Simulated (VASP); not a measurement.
# CaNiN (P4_2/mmc) in VASP: a series of runs

The runs below take CaNiN through single point, with PBEsol.

Everything below comes from runs of VASP 6.6.1. Logs are shortened: lines on timing, memory, paths and dates and some standing lists are left out, and cuts for length are marked.

## (1) The cell of the first run

The structure is tetragonal, space group P4_2/mmc (No. 131). The conventional cell has a = 3.424 Å, b = 3.424 Å, c = 6.438 Å, α = 90.00°, β = 90.00°, γ = 90.00°. Ca (site symmetry -4m2) has 4 N at 2.35 Å and 8 Ni at 2.91 Å within 3.1 Å. Ni (site symmetry mmm) has 2 N at 1.71 Å within 2.3 Å. Within 2.3 Å of N (site symmetry mmm) lie 2 Ni at 1.71 Å.

## (2) Single point, PBEsol (volume scaled by 0.88, then relaxed in part)

The input, INCAR:

```
PREC = Accurate
ENCUT = 520
EDIFF = 1E-6
ISMEAR = 0
SIGMA = 0.1
LREAL = F
LASPH = T
NELM = 100
ALGO = Normal
ISIF = 2
LWAVE = F
LCHARG = T
GGA = PS
LELF = T
LVHAR = T
NBANDS = 34
```

The input, KPOINTS:

```
regular mesh
0
Gamma
  10 10 6
```

The input, POSCAR:

```
CaNiN
1.0
    3.4241225973      0.0000000000      0.0000000000
    0.0000000000      3.4241225973      0.0000000000
    0.0000000000      0.0000000000      6.4384225545
Ca Ni N
2 2 2
Direct
    0.0000000000      0.0000000000      0.2500000000
    0.0000000000      0.0000000000      0.7500000000
    0.5000000000      0.5000000000      0.0000000000
    0.5000000000      0.5000000000      0.5000000000
    0.0000000000      0.5000000000      0.0000000000
    0.5000000000      0.0000000000      0.5000000000
```

Potentials or basis: VASP PAW PBE potentials, release 64 (Ca_sv, Ni, N).

On the command line:

```sh
> cat potpaw_PBE.64/Ca_sv/POTCAR potpaw_PBE.64/Ni/POTCAR potpaw_PBE.64/N/POTCAR > POTCAR
> mpirun -np 1 vasp_std > vasp.out
```

OUTCAR:

```text
PREC = Accurate
   ENCUT = 520
   EDIFF = 1E-6
   ISMEAR = 0
   LREAL = F
   LASPH = T
   NELM = 100
   ISIF = 2
   GGA = PS

 ion  position               nearest neighbor table
   1  0.000  0.000  0.250-   5 2.35   6 2.35   5 2.35   6 2.35   3 2.91   4 2.91   3 2.91   3 2.91
                             4 2.91   4 2.91   3 2.91   4 2.91
   2  0.000  0.000  0.750-   5 2.35   6 2.35   5 2.35   6 2.35   3 2.91   4 2.91   3 2.91   3 2.91
                             4 2.91   4 2.91   3 2.91   4 2.91
   3  0.500  0.500  0.000-   5 1.71   5 1.71   1 2.91   1 2.91   2 2.91   1 2.91   2 2.91   2 2.91
                             1 2.91   2 2.91
   4  0.500  0.500  0.500-   6 1.71   6 1.71   1 2.91   1 2.91   2 2.91   2 2.91   1 2.91   2 2.91
                             1 2.91   2 2.91
   5  0.000  0.500  0.000-   3 1.71   3 1.71   1 2.35   1 2.35   2 2.35   2 2.35
   6  0.500  0.000  0.500-   4 1.71   4 1.71   1 2.35   2 2.35   1 2.35   2 2.35

  LATTYP: Found a simple tetragonal cell.
 ALAT       =     3.4241225973
 C/A-ratio  =     1.8803130938

  Lattice vectors:

 A1 = (   3.4241225973,   0.0000000000,   0.0000000000)
 A2 = (   0.0000000000,   3.4241225973,   0.0000000000)
 A3 = (   0.0000000000,   0.0000000000,   6.4384225545)

Analysis of symmetry for initial positions (statically):
=====================================================================
 Subroutine PRICEL returns:
 Original cell was already a primitive cell.

 Routine SETGRP: Setting up the symmetry group for a
 simple tetragonal supercell.

 Subroutine GETGRP returns: Found 16 space group operations
 (whereof  8 operations were pure point group operations)
 out of a pool of 16 trial point group operations.

The static configuration has the point symmetry D_2h.
 The point group associated with its full space group is D_4h.

Analysis of symmetry for dynamics (positions and initial velocities):
=====================================================================
 Subroutine PRICEL returns:
 Original cell was already a primitive cell.

 Routine SETGRP: Setting up the symmetry group for a
 simple tetragonal supercell.

 Subroutine GETGRP returns: Found 16 space group operations
 (whereof  8 operations were pure point group operations)
 out of a pool of 16 trial point group operations.

The dynamic configuration has the point symmetry D_2h.
 The point group associated with its full space group is D_4h.

 Subroutine INISYM returns: Found 16 space group operations
 (whereof  8 operations are pure point group operations),
 and found     1 'primitive' translations

----------------------------------------------------------------------------------------

                                     Primitive cell

  volume of cell :      75.4880

  direct lattice vectors                    reciprocal lattice vectors
     3.424122597  0.000000000  0.000000000     0.292045618  0.000000000  0.000000000
     0.000000000  3.424122597  0.000000000     0.000000000  0.292045618  0.000000000
     0.000000000  0.000000000  6.438422554     0.000000000  0.000000000  0.155317547

  length of vectors
     3.424122597  3.424122597  6.438422554     0.292045618  0.292045618  0.155317547

  position of ions in fractional coordinates (direct lattice)
     0.000000000  0.000000000  0.250000000
     0.000000000  0.000000000  0.750000000
     0.500000000  0.500000000  0.000000000
     0.500000000  0.500000000  0.500000000
     0.000000000  0.500000000  0.000000000
     0.500000000  0.000000000  0.500000000

  ion indices of the primitive-cell ions
   primitive index   ion index
                 1           1
                 2           2
                 3           3
                 4           4
                 5           5
                 6           6

----------------------------------------------------------------------------------------

 KPOINTS: regular mesh

Automatic generation of k-mesh.
 Grid dimensions read from file:
 generate k-points for:   10   10    6

 Generating k-lattice:

  Cartesian coordinates                     Fractional coordinates (reciprocal lattice)
     0.029204562  0.000000000  0.000000000     0.100000000  0.000000000  0.000000000
     0.000000000  0.029204562  0.000000000     0.000000000  0.100000000  0.000000000
     0.000000000  0.000000000  0.025886258     0.000000000  0.000000000  0.166666667

  Length of vectors
     0.029204562  0.029204562  0.025886258

  Shift w.r.t. Gamma in fractional coordinates (k-lattice)
     0.000000000  0.000000000  0.000000000

 Subroutine IBZKPT returns following result:
 ===========================================

 Found     84 irreducible k-points:

 Following reciprocal coordinates:
            Coordinates               Weight
  0.000000  0.000000  0.000000      1.000000
  0.100000  0.000000  0.000000      4.000000
  0.200000  0.000000  0.000000      4.000000
  0.300000  0.000000  0.000000      4.000000
  0.400000  0.000000  0.000000      4.000000
  0.500000  0.000000  0.000000      2.000000
[... 16 lines left out ...]
  0.100000  0.000000  0.166667      8.000000
  0.200000  0.000000  0.166667      8.000000
 [... further k-points ...]
   k-points           NKPTS =     84   k-points in BZ     NKDIM =     84   number of bands    NBANDS=     34
   number of dos      NEDOS =    301   number of ions     NIONS =      6
   total plane-waves  NPLWV =  37632
   dimension x,y,z NGX =    28 NGY =   28 NGZ =   48
   dimension x,y,z NGXF=    56 NGYF=   56 NGZF=   96
   ions per type =               2   2   2
   NGX,Y,Z   is equivalent  to a cutoff of  13.59, 13.59, 12.39 a.u.
   NGXF,Y,Z  is equivalent  to a cutoff of  27.19, 27.19, 24.79 a.u.
 SYSTEM =  unknown system
   PREC   = accura    normal or accurate (medium, high low for compatibility)
   ISTART =      0    job   : 0-new  1-cont  2-samecut
   ICHARG =      2    charge: 1-file 2-atom 10-const
   ISPIN  =      1    spin polarized calculation?
   LNONCOLLINEAR =      F non collinear calculations
   LSORBIT =      F    spin-orbit coupling
   LASPH  =      T    aspherical Exc in radial PAW
   ENCUT  =  520.0 eV  38.22 Ry    6.18 a.u.   6.37  6.37 11.97*2*pi/ulx,y,z
   NELM   =    100;   NELMIN=  2; NELMDL= -5     # of ELM steps
   EDIFF  = 0.1E-05   stopping-criterion for ELM
   LREAL  =      F    real-space projection
   EDIFFG = 0.1E-04   stopping-criterion for IOM
   NSW    =      0    number of steps for IOM
   IBRION =     -1    ionic relax: 0-MD 1-quasi-New 2-CG
   NFREE  =      0    steps in history (QN), initial steepest desc. (CG)
   ISIF   =      2    stress and relaxation
   ISYM   =      2    0-nonsym 1-usesym 2-fastsym
   POTIM  = 0.5000    time-step for ionic-motion
   TEBEG  =    0.0;   TEEND  =   0.0 temperature during run
   PSTRESS=    0.0 pullay stress
   NELECT =      50.0000    total number of electrons
   NUPDOWN=      -1.0000    fix difference up-down
   EMIN   =  10.00;   EMAX   =-10.00  energy-range for DOS
   EFERMI =   0.00;   METHOD = LEGACY
   ISMEAR =     0;   SIGMA  =   0.10  broadening in eV -4-tet -1-fermi 0-gaus
   EFERMI_NEDOS =   21; number of points for ismear=-14 and -15
   IALGO  =     38    algorithm
   IMIX   =      4    mixing-type and parameters
     AMIX     =   0.40;   BMIX     =  1.00
     AMIX_MAG =   1.60;   BMIX_MAG =  1.00
  volume/ion in A,a.u.               =      12.58        84.90
  Fermi-wavevector in a.u.,A,eV,Ry     =   1.427049  2.696731 27.707830  2.036468
  Thomas-Fermi vector in A             =   2.547260
   LORBIT       =      0    0 simple, 1 ext, 2 COOP (PROOUT), +10 PAW based schemes
   GGA     = PS    functional components
   LHFCALC =     F    Hartree Fock is set to
   AEXX    =    0.0000 exact exchange contribution
   IVDW    =     0    specifies the selected vdW correction
   LEPSILON=     F    determine dielectric tensor
   LRPA    =     F    only Hartree local field effects (RPA)
 non-spin polarized calculation
 Gauss-broadening in eV      SIGMA  =   0.10
  energy-cutoff  :      520.00
  volume of cell :       75.49
 maximum number of plane-waves:      2052
 NGX is ok and might be reduce to    28
   NGX = 13   NGY = 13   NGZ = 23

 number of electron      49.9999979 magnetization

 Free energy of the ion-electron system (eV)
  ---------------------------------------------------
  ext. energy  EPLUGINS =         0.00000000
  ---------------------------------------------------
  free energy    TOTEN  =       -37.65549922 eV

  energy without entropy =      -37.64567133  energy(sigma->0) =      -37.65058527

 E-fermi :   6.3595     XC(G=0): -11.6729

 val. band max:        6.3569872044   @ k =   0.4000   0.0000   0.0000
 cond. band min:       6.3640660154   @ k =   0.4000   0.1000   0.5000
 fundamental gap:      0.0070788109
 Fermi energy:         6.3594577290

 k-point     1 :       0.0000    0.0000    0.0000
  band No.  band energies     occupation
      1     -32.9336      2.00000
      2     -32.8623      2.00000
      3     -14.8698      2.00000
      4     -14.0364      2.00000
      5     -14.0364      2.00000
      6     -13.9451      2.00000
[... 26 lines left out ...]
     33      12.7622      0.00000
     34      12.7795      0.00000

 k-point     2 :       0.1000    0.0000    0.0000
  band No.  band energies     occupation
      1     -32.9301      2.00000
      2     -32.8593      2.00000
      3     -14.8504      2.00000
      4     -14.0942      2.00000
      5     -14.0333      2.00000
      6     -13.9841      2.00000
[... 26 lines left out ...]
     33      12.6229      0.00000
     34      12.7740      0.00000

 k-point     3 :       0.2000    0.0000    0.0000
  band No.  band energies     occupation
      1     -32.9209      2.00000
      2     -32.8514      2.00000
      3     -14.7988      2.00000
      4     -14.2402      2.00000
      5     -14.0803      2.00000
      6     -14.0252      2.00000
[... 26 lines left out ...]
     33      12.3597      0.00000
     34      12.7576      0.00000

 k-point     4 :       0.3000    0.0000    0.0000
  band No.  band energies     occupation
      1     -32.9095      2.00000
      2     -32.8417      2.00000
      3     -14.7327      2.00000
      4     -14.4119      2.00000
      5     -14.1957      2.00000
      6     -14.0151      2.00000
[... 26 lines left out ...]
     33      12.0834      0.00000
     34      12.7248      0.00000

 k-point     5 :       0.4000    0.0000    0.0000
  band No.  band energies     occupation
      1     -32.9003      2.00000
      2     -32.8337      2.00000
      3     -14.6731      2.00000
      4     -14.5488      2.00000
      5     -14.2870      2.00000
      6     -14.0070      2.00000
[... 621 lines left out ...]
 k-point    22 :       0.0000    0.0000    0.1667
  band No.  band energies     occupation
      1     -32.9289      2.00000
      2     -32.8671      2.00000
      3     -14.8146      2.00000
      4     -14.0309      2.00000
      5     -14.0309      2.00000
      6     -13.9933      2.00000
[... 26 lines left out ...]
     33      12.5702      0.00000
     34      12.7292      0.00000

 k-point    23 :       0.1000    0.0000    0.1667
  band No.  band energies     occupation
      1     -32.9254      2.00000
      2     -32.8641      2.00000
      3     -14.7962      2.00000
      4     -14.0924      2.00000
      5     -14.0278      2.00000
      6     -13.9980      2.00000
[... 26 lines left out ...]
     33      12.5746      0.00000
     34      12.6483      0.00000

 k-point    24 :       0.2000    0.0000    0.1667
  band No.  band energies     occupation
      1     -32.9163      2.00000
      2     -32.8561      2.00000
      3     -14.7478      2.00000
      4     -14.2360      2.00000
      5     -14.0895      2.00000
      6     -14.0197      2.00000
[... 26 lines left out ...]
     33      12.3776      0.00000
     34      12.5250      0.00000

 [... further k-points ...]
[... 5 lines left out ...]
  --------------------------------------------------------------------------------------
  -------------------------------------------------------------------------------------
  Total        8.8014195      8.8014195      8.7505360      0.0000000      0.0000000      0.0000000
  in kB      186.8035881    186.8035881    185.7236249      0.0000000      0.0000000      0.0000000
  external PRESSURE =     186.4436004 kB  Pullay stress =       0.0000000 kB

 VOLUME and BASIS-vectors are now :
 -----------------------------------------------------------------------------
  energy-cutoff  :      520.00
  volume of cell :       75.49
      direct lattice vectors                 reciprocal lattice vectors
     3.424122597  0.000000000  0.000000000     0.292045618  0.000000000  0.000000000
     0.000000000  3.424122597  0.000000000     0.000000000  0.292045618  0.000000000
     0.000000000  0.000000000  6.438422554     0.000000000  0.000000000  0.155317547

 POSITION                                       TOTAL-FORCE (eV/Angst)
 -----------------------------------------------------------------------------------
      0.00000      0.00000      1.60961         0.000000      0.000000     -0.000000
      0.00000      0.00000      4.82882        -0.000000     -0.000000      0.000000
      1.71206      1.71206      0.00000        -0.000000      0.000000      0.000000
      1.71206      1.71206      3.21921        -0.000000      0.000000      0.000000
      0.00000      1.71206      0.00000        -0.000000      0.000000      0.000000
      1.71206      0.00000      3.21921        -0.000000      0.000000      0.000000
 -----------------------------------------------------------------------------------
    total drift:                                0.000000      0.000000      0.000000

  FREE ENERGIE OF THE ION-ELECTRON SYSTEM (eV)
  ---------------------------------------------------
  free  energy   TOTEN  =       -37.6554992161 eV

  energy  without entropy=      -37.6456713306  energy(sigma->0) =      -37.65058527
```

Wall time 3.8 min (1 thread of Intel Xeon 6975P-C, shared host); peak memory 0.33 GiB.

Results:

| Property | Result |
| --- | --- |
| Free energy | -37.6555 eV |
| Pressure | 18.6 GPa |
| Band gap on the k mesh | zero (band 25 reaches 6.87 eV, above the bottom of band 26 at 4.60 eV) |

Stress tensor (GPa, compression positive):
```
18.68  0.00  0.00
 0.00 18.68  0.00
 0.00  0.00 18.57
```

Caveat: the PAW data sets were made with another functional, which shifts forces and pressure a little; the run has no spin polarisation.

## (3) Single point, PBEsol (volume scaled by 0.91, then relaxed in part)

The input, INCAR:

```
ALGO = Normal
EDIFF = 1E-7
ENCUT = 520
GGA = PS
ISIF = 2
ISMEAR = 0
LASPH = T
LCHARG = F
LREAL = F
LWAVE = F
NBANDS = 34
NELM = 60
PREC = Accurate
SIGMA = 0.1
```

The input, KPOINTS:

```
k-points
0
Gamma
  10 10 6
```

Edit POSCAR of step 2 so:

```diff
@@ -2,5 +2,5 @@
 1.0
-    3.4241225973      0.0000000000      0.0000000000
-    0.0000000000      3.4241225973      0.0000000000
-    0.0000000000      0.0000000000      6.4384225545
+    3.4462287973      0.0000000000      0.0000000000
+    0.0000000000      3.4462287973      0.0000000000
+    0.0000000000      0.0000000000      6.5727723937
 Ca Ni N
```

Potentials or basis: VASP PAW PBE potentials, release 64 (Ca_sv, Ni, N).

On the command line:

```sh
> cat potpaw_PBE.64/Ca_sv/POTCAR potpaw_PBE.64/Ni/POTCAR potpaw_PBE.64/N/POTCAR > POTCAR
> mpirun -np 1 vasp_std > vasp.out
```

It took 4.4 min on 1 thread of Intel Xeon 6975P-C, shared host; peak memory 0.34 GiB.

It converged, with:

```
Free energy            : -37.9098 eV
Pressure               : 13.0 GPa
Band gap on the k mesh : zero (band 25 reaches 6.56 eV, above the bottom of band 26 at 4.36 eV)
```

Stress tensor (GPa, compression positive):
```
13.08  0.00  0.00
 0.00 13.08  0.00
 0.00  0.00 12.92
```

Levels at points of the mesh, in eV from the Fermi level:
```csv
k point,band 22,band 23,band 24,band 25,band 26,band 27,band 28,band 29
"(0.00, 0.00, 0.00)",-2.41,-2.36,-1.69,-1.69,-1.32,1.72,1.84,3.04
"(0.50, 0.00, 0.00)",-1.70,-1.52,-1.18,0.35,0.58,1.50,2.13,4.41
"(0.50, 0.50, 0.00)",-0.06,-0.03,0.06,0.38,0.38,0.56,0.56,0.61
"(0.00, 0.00, 0.50)",-2.41,-1.92,-1.92,-1.71,-1.71,2.10,2.10,2.59
"(0.50, 0.00, 0.50)",-1.72,-1.69,-1.48,0.16,0.59,2.29,2.99,3.08
"(0.50, 0.50, 0.50)",-1.19,0.21,0.21,0.32,0.32,0.77,0.77,3.44
```

Caveat: the PAW data sets were made with another functional, which shifts forces and pressure a little; the run has no spin polarisation. Spin polarisation is off, so any magnetic state and its effect on volume and gap are missing.

## (4) Single point, PBEsol (volume scaled by 0.94, then relaxed in part)

The input, INCAR:

```
  ALGO = Normal
  EDIFF = 1E-7
  ENCUT = 520
  GGA = PS
  ISIF = 2
  ISMEAR = 0
  LASPH = T
  LCHARG = F
  LREAL = F
  LWAVE = F
  NBANDS = 34
  NELM = 80
  PREC = Accurate
  SIGMA = 0.1
```

KPOINTS is that of step 3.

Edit POSCAR of step 3 so:

```diff
@@ -2,5 +2,5 @@
 1.0
-    3.4462287973      0.0000000000      0.0000000000
-    0.0000000000      3.4462287973      0.0000000000
-    0.0000000000      0.0000000000      6.5727723937
+    3.4683895574      0.0000000000      0.0000000000
+    0.0000000000      3.4683895574      0.0000000000
+    0.0000000000      0.0000000000      6.7029739120
 Ca Ni N
```

On the command line:

```sh
> cat potpaw_PBE.64/Ca_sv/POTCAR potpaw_PBE.64/Ni/POTCAR potpaw_PBE.64/N/POTCAR > POTCAR
> mpirun -np 1 vasp_std > vasp.out
```

It took 4.1 min on 1 thread of Intel Xeon 6975P-C, shared host; peak memory 0.34 GiB.

The run converged. Its results:

| Property | Result |
| --- | --- |
| Free energy | -38.0796 eV |
| Pressure | 8.2 GPa |
| Band gap on the k mesh | zero (band 25 reaches 6.28 eV, above the bottom of band 26 at 4.14 eV) |

Stress tensor (GPa, compression positive):
```
8.22 0.00 0.00
0.00 8.22 0.00
0.00 0.00 8.03
```

Levels at points of the mesh, in eV from the Fermi level:
```csv
k point,band 23,band 24,band 25,band 26,band 27,band 28
"(0.00, 0.00, 0.00)",-2.28,-1.64,-1.64,-1.32,1.65,1.82
"(0.50, 0.00, 0.00)",-1.47,-1.18,0.34,0.60,1.52,2.05
"(0.50, 0.50, 0.00)",0.01,0.07,0.42,0.42,0.54,0.54
"(0.00, 0.00, 0.50)",-1.88,-1.88,-1.65,-1.65,2.01,2.01
"(0.50, 0.00, 0.50)",-1.65,-1.43,0.17,0.61,2.19,2.93
"(0.50, 0.50, 0.50)",0.24,0.24,0.32,0.32,0.75,0.75
```

Caveat: the PAW data sets were made with another functional, which shifts forces and pressure a little; the run has no spin polarisation. Spin polarisation is off, so any magnetic state and its effect on volume and gap are missing.

## (5) Summary

```tsv
cell	gap on the mesh (eV)	pressure (GPa)
a = 3.424, b = 3.424, c = 6.438 Å, 6 atoms	none	18.6
a = 3.446, b = 3.446, c = 6.573 Å, 6 atoms	none	13.0
a = 3.468, b = 3.468, c = 6.703 Å, 6 atoms	none	8.2
```

Alike in all rows: task single point; level PBEsol; potentials or basis VASP PAW PBE potentials, release 64 (Ca_sv, Ni, N); no spin polarisation; k mesh 10 × 10 × 6; cutoff (eV) 520; smearing gaussian 0.1 eV.

Caveats: the PAW data sets were made with another functional, which shifts forces and pressure a little; the run has no spin polarisation.

Total energies depend on the potentials used, so only differences within one code and one set of settings carry meaning.
